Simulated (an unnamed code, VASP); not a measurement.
# CsI: VASP beside the unnamed code

One calculation is typed for both programs; each brings its own data sets. How far apart do they land? The cell is taken from a series of runs on this material, whose earlier steps may have relaxed, scaled, displaced or heated it; both programs get it as it stands.

Main program and level: unnamed code; plane waves, with VASP 6.6.1 beside it; PBE.

### Step 1. The starting structure

It takes space group Pm-3m (No. 221, cubic). Conventional cell: a = 4.567 Å, b = 4.567 Å, c = 4.567 Å, α = 90.00°, β = 90.00°, γ = 90.00°. Cs has 8 I at 3.95 Å nearest. Nearest to I lie 8 Cs at 3.95 Å. Farther neighbours and most contacts between anions are not listed.

### Step 2. VASP: single point, PBE

With cell and atoms fixed, the geometry can't cause a difference; cores, projectors, grids and the points listed under the comparison can.

Lines of VASP's logs that name or quote its potential files are left out.

INCAR reads:

```
SYSTEM = CsI
PREC = Accurate
ENCUT = 400
EDIFF = 1E-06
NELM = 120
ISMEAR = -1
SIGMA = 0.02
LREAL = .FALSE.
ALGO = Normal
GGA = PE
NBANDS = 90
LORBIT = 11
LWAVE = .FALSE.
LCHARG = .FALSE.
ISIF = 2
LASPH = .TRUE.
GGA_COMPAT = .FALSE.
EFERMI = MIDGAP
KPAR = 4
```

POSCAR reads:

```
CsI
1.0
    9.1334000000      0.0000000000      4.5667000000
    4.5667000000      9.1334000000      0.0000000000
    0.0000000000      4.5667000000      9.1334000000
Cs I
9 9
Direct
    0.0000000000      0.0000000000      1.0000000000
    0.3333333333      0.3333333333      0.3333333333
    0.4444444444      0.1111111111      0.7777777778
    0.1111111111      0.7777777778      0.4444444444
    0.2222222222      0.5555555556      0.8888888889
    0.7777777778      0.4444444444      0.1111111111
    0.8888888889      0.2222222222      0.5555555556
    0.5555555556      0.8888888889      0.2222222222
    0.6666666667      0.6666666667      0.6666666667
    0.1666666667      0.1666666667      0.1666666667
    0.5000000000      0.5000000000      0.5000000000
    0.6111111111      0.2777777778      0.9444444444
    0.2777777778      0.9444444444      0.6111111111
    0.3888888889      0.7222222222      0.0555555556
    0.9444444444      0.6111111111      0.2777777778
    0.0555555556      0.3888888889      0.7222222222
    0.7222222222      0.0555555556      0.3888888889
    0.8333333333      0.8333333333      0.8333333333
```

KPOINTS reads:

```
Automatic mesh
0
Gamma
4 4 4
0 0 0
```

Potentials, in the order of the species: Cs_sv and I (PBE family, release 64).

Started as:

```sh
$ mpirun -np 4 vasp_std
```

Numbers of over 12 decimals in the logs are rounded to 6 here.

What it wrote:

```text
[banner, memory and clock lines left out]
running    4 mpi-ranks, on    1 nodes
 distrk:  each k-point on    1 cores,    4 groups
 distr:  one band on    1 cores,    1 groups

 POSCAR found type information on POSCAR CsI
 POSCAR found :  2 types and      18 ions
|                                                                             |
|               ----> ADVICE to this user running VASP <----                  |
|                                                                             |
|     You have a (more or less) 'large supercell' and for larger cells it     |
|     might be more efficient to use real-space projection operators.         |
|     Therefore, try LREAL= Auto in the INCAR file.                           |
|     Mind: For very accurate calculation, you might also keep the            |
|     reciprocal projection scheme (i.e. LREAL=.FALSE.).                      |
|                                                                             |

 LDA part: xc-table for (Slater+PW92), standard interpolation
 POSCAR, INCAR and KPOINTS ok, starting setup
 FFT: planning ... GRIDC
 FFT: planning ... GRID_SOFT
 FFT: planning ... GRID
 WAVECAR not read
 entering main loop
       N       E                     dE             d eps       ncg     rms          rms(c)
DAV:   1     0.938310107764E+03    0.93831E+03   -0.47993E+04  2520   0.106E+03
DAV:   2     0.509005409957E+02   -0.88741E+03   -0.86559E+03  3292   0.201E+02
DAV:   3    -0.481152556934E+02   -0.99016E+02   -0.98834E+02  2960   0.765E+01
DAV:   4    -0.500604978726E+02   -0.19452E+01   -0.19431E+01  2984   0.130E+01
DAV:   5    -0.500983159237E+02   -0.37818E-01   -0.37807E-01  3016   0.177E+00    0.481E+00
DAV:   6    -0.490281798379E+02    0.10701E+01   -0.17021E+00  2824   0.231E+00    0.371E+00
DAV:   7    -0.488078604409E+02    0.22032E+00   -0.15670E+00  2982   0.222E+00    0.199E+00
DAV:   8    -0.488427476099E+02   -0.34887E-01   -0.12270E-01  2834   0.822E-01    0.294E-01
DAV:   9    -0.488453074245E+02   -0.25598E-02   -0.34036E-02  2944   0.368E-01    0.205E-01
DAV:  10    -0.488453012193E+02    0.62052E-05   -0.47477E-03  2898   0.164E-01    0.966E-02
DAV:  11    -0.488455911125E+02   -0.28989E-03   -0.74567E-04  2806   0.737E-02    0.322E-02
DAV:  12    -0.488455940993E+02   -0.29867E-05   -0.16113E-05  2972   0.107E-02    0.237E-02
DAV:  13    -0.488455870561E+02    0.70431E-05   -0.58033E-05  2814   0.152E-02    0.605E-03
DAV:  14    -0.488455882124E+02   -0.11562E-05   -0.58752E-06  2730   0.514E-03    0.410E-03
DAV:  15    -0.488455881929E+02    0.19477E-07   -0.23011E-07  1690   0.154E-03
   1 F= -.48845588E+02 E0= -.48845588E+02  d E =0.000000E+00
```

Hardware: 4 MPI ranks of Intel Xeon Platinum 8375C at 2.90GHz (Ice Lake), shared host.

Parts of OUTCAR (step 2):

```text
ion  position               nearest neighbor table
   1  0.000  0.000  0.000-
   2  0.333  0.333  0.333-
   3  0.444  0.111  0.778-
   4  0.111  0.778  0.444-
   5  0.222  0.556  0.889-
   6  0.778  0.444  0.111-
   7  0.889  0.222  0.556-
   8  0.556  0.889  0.222-
   9  0.667  0.667  0.667-
  10  0.167  0.167  0.167-
  11  0.500  0.500  0.500-
  12  0.611  0.278  0.944-
  13  0.278  0.944  0.611-
  14  0.389  0.722  0.056-
  15  0.944  0.611  0.278-
  16  0.056  0.389  0.722-
  17  0.722  0.056  0.389-
  18  0.833  0.833  0.833-

  LATTYP: Found a trigonal (rhomboedric) cell.
 ALAT       =    10.2114516328
 COS(alpha) =     0.4000000000

 Subroutine GETGRP returns: Found  6 space group operations
 (whereof  6 operations were pure point group operations)

The static configuration has the point symmetry S_6 .

 Found     14 irreducible k-points:

   k-points           NKPTS =     14   k-points in BZ     NKDIM =     14   number of bands    NBANDS=     90

   dimension x,y,z NGX =    70 NGY =   70 NGZ =   70
   dimension x,y,z NGXF=   140 NGYF=  140 NGZF=  140

   ENCUT  =  400.0 eV  29.40 Ry    5.42 a.u.  16.65 16.65 16.65*2*pi/ulx,y,z

   NELECT =     144.0000    total number of electrons

 k-points in reciprocal lattice and weights: Automatic mesh
   0.00000000  0.00000000  0.00000000       0.016
   0.25000000  0.00000000  0.00000000       0.094
   0.50000000  0.00000000  0.00000000       0.047
   0.25000000  0.25000000  0.00000000       0.094
   0.50000000  0.25000000  0.00000000       0.094
   0.50000000  0.00000000 -0.25000000       0.094
  -0.25000000  0.25000000  0.00000000       0.094
   0.50000000  0.50000000  0.00000000       0.047
   0.25000000  0.25000000  0.25000000       0.031
[...]
-0.25000000  0.50000000  0.25000000       0.094
   0.50000000  0.50000000  0.50000000       0.016

 average (electrostatic) potential at core
       1 -49.2710       2 -49.2710       3 -49.2710       4 -49.2710       5 -49.2710
       6 -49.2710       7 -49.2710       8 -49.2710       9 -49.2710      10 -93.0936
      11 -93.0936      12 -93.0936      13 -93.0936      14 -93.0936      15 -93.0936
      16 -93.0936      17 -93.0936      18 -93.0936

 E-fermi :   2.7514

 k-point     1 :       0.0000    0.0000    0.0000
  band No.  band energies     occupation
    ...
     68       0.5773      2.00000
     69       0.5773      2.00000
     70       0.7246      2.00000
     71       0.7246      2.00000
     72       0.7246      2.00000
     73       4.6894      0.00000
     74       4.9942      0.00000
     75       4.9942      0.00000
     76       6.0490      0.00000
     77       6.0490      0.00000
    ...

 k-point     2 :       0.2500    0.0000    0.0000
  band No.  band energies     occupation
    ...
     68       0.5810      2.00000
     69       0.5886      2.00000
     70       0.6652      2.00000
     71       0.6859      2.00000
     72       0.6937      2.00000
     73       5.0514      0.00000
     74       5.1372      0.00000
     75       5.3084      0.00000
     76       5.7622      0.00000
     77       5.8872      0.00000
    ...

 k-point     3 :       0.5000    0.0000    0.0000
  band No.  band energies     occupation
    ...
     68       0.5695      2.00000
     69       0.5854      2.00000
     70       0.5854      2.00000
     71       0.6258      2.00000
     72       0.6258      2.00000
     73       5.5135      0.00000
     74       5.5135      0.00000
     75       5.7957      0.00000
     76       5.7957      0.00000
     77       5.8346      0.00000
    ...

  Total        4.1681341      4.1681341      4.1681341      0.0001550      0.0001550      0.0001550
  in kB        7.7911633      7.7911633      7.7911633      0.0002897      0.0002897      0.0002897
  external PRESSURE =       7.7911633 kB  Pullay stress =       0.0000000 kB

  energy-cutoff  :      400.00
  volume of cell :      857.14
      direct lattice vectors                 reciprocal lattice vectors
     9.133400000  0.000000000  4.566700000     0.097322891 -0.048661445  0.024330723
     4.566700000  9.133400000  0.000000000     0.024330723  0.097322891 -0.048661445
     0.000000000  4.566700000  9.133400000    -0.048661445  0.024330723  0.097322891

 POSITION                                       TOTAL-FORCE (eV/Angst)
 -----------------------------------------------------------------------------------
      0.00000      0.00000      0.00000         0.000000      0.000000      0.000000
      4.56670      4.56670      4.56670        -0.000000     -0.000000     -0.000000
      4.56670      4.56670      9.13340         0.000000      0.000000      0.000000
      4.56670      9.13340      4.56670         0.000000     -0.000000      0.000000
      4.56670      9.13340      9.13340         0.000000     -0.000000      0.000000
      9.13340      4.56670      4.56670         0.000000      0.000000      0.000000
      9.13340      4.56670      9.13340         0.000000     -0.000000     -0.000000
      9.13340      9.13340      4.56670        -0.000000     -0.000000      0.000000
      9.13340      9.13340      9.13340        -0.000000     -0.000000      0.000000
      2.28335      2.28335      2.28335         0.000000     -0.000000     -0.000000
      6.85005      6.85005      6.85005         0.000000      0.000000     -0.000000
      6.85005      6.85005     11.41675         0.000000      0.000000      0.000000
      6.85005     11.41675      6.85005         0.000000     -0.000000     -0.000000
      6.85005      6.85005      2.28335         0.000000     -0.000000     -0.000000
     11.41675      6.85005      6.85005         0.000000     -0.000000     -0.000000
      2.28335      6.85005      6.85005         0.000000     -0.000000     -0.000000
      6.85005      2.28335      6.85005         0.000000      0.000000     -0.000000
     11.41675     11.41675     11.41675         0.000000     -0.000000     -0.000000
 -----------------------------------------------------------------------------------
    total drift:                                0.000000     -0.000000      0.000000

  FREE ENERGIE OF THE ION-ELECTRON SYSTEM (eV)
  ---------------------------------------------------
  free  energy   TOTEN  =       -48.8455881929 eV

  energy  without entropy=      -48.8455881929  energy(sigma->0) =      -48.84558819

 total charge
# of ion       s       p       d       tot
------------------------------------------
    1        1.843   4.705   0.029   6.577
    2        1.843   4.705   0.029   6.577
    3        1.843   4.705   0.029   6.577
    4        1.843   4.705   0.029   6.577
    5        1.843   4.705   0.029   6.577
    6        1.843   4.705   0.029   6.577
    7        1.843   4.705   0.029   6.577
    8        1.843   4.705   0.029   6.577
    9        1.843   4.705   0.029   6.577
   10        1.495   2.840   0.002   4.337
   11        1.495   2.840   0.002   4.337
   12        1.495   2.840   0.002   4.337
   13        1.495   2.840   0.002   4.337
   14        1.495   2.840   0.002   4.337
   15        1.495   2.840   0.002   4.337
   16        1.495   2.840   0.002   4.337
   17        1.495   2.840   0.002   4.337
   18        1.495   2.840   0.002   4.337
--------------------------------------------------
tot         30.046  67.904   0.280  98.230

[... 3 further parts left out ...]
```

The run ends at a pressure of 0.78 GPa.

[end of part 1 of 2]

[Lines on the potential files, build, host, timing and source positions are cut from VASP's logs without a mark.]

[Logs are printed without paths, hosts, clocks, repeated set-up lines and the standing remarks that a program may print on its own settings, such as how far it seeks lower states.]

[Hosts, paths, dates, database ids (printed as entryN), source tags and the programs' standing remarks are cut or masked in the printed files.]

[VASP runs that did not converge can be left out without a line of their own.]
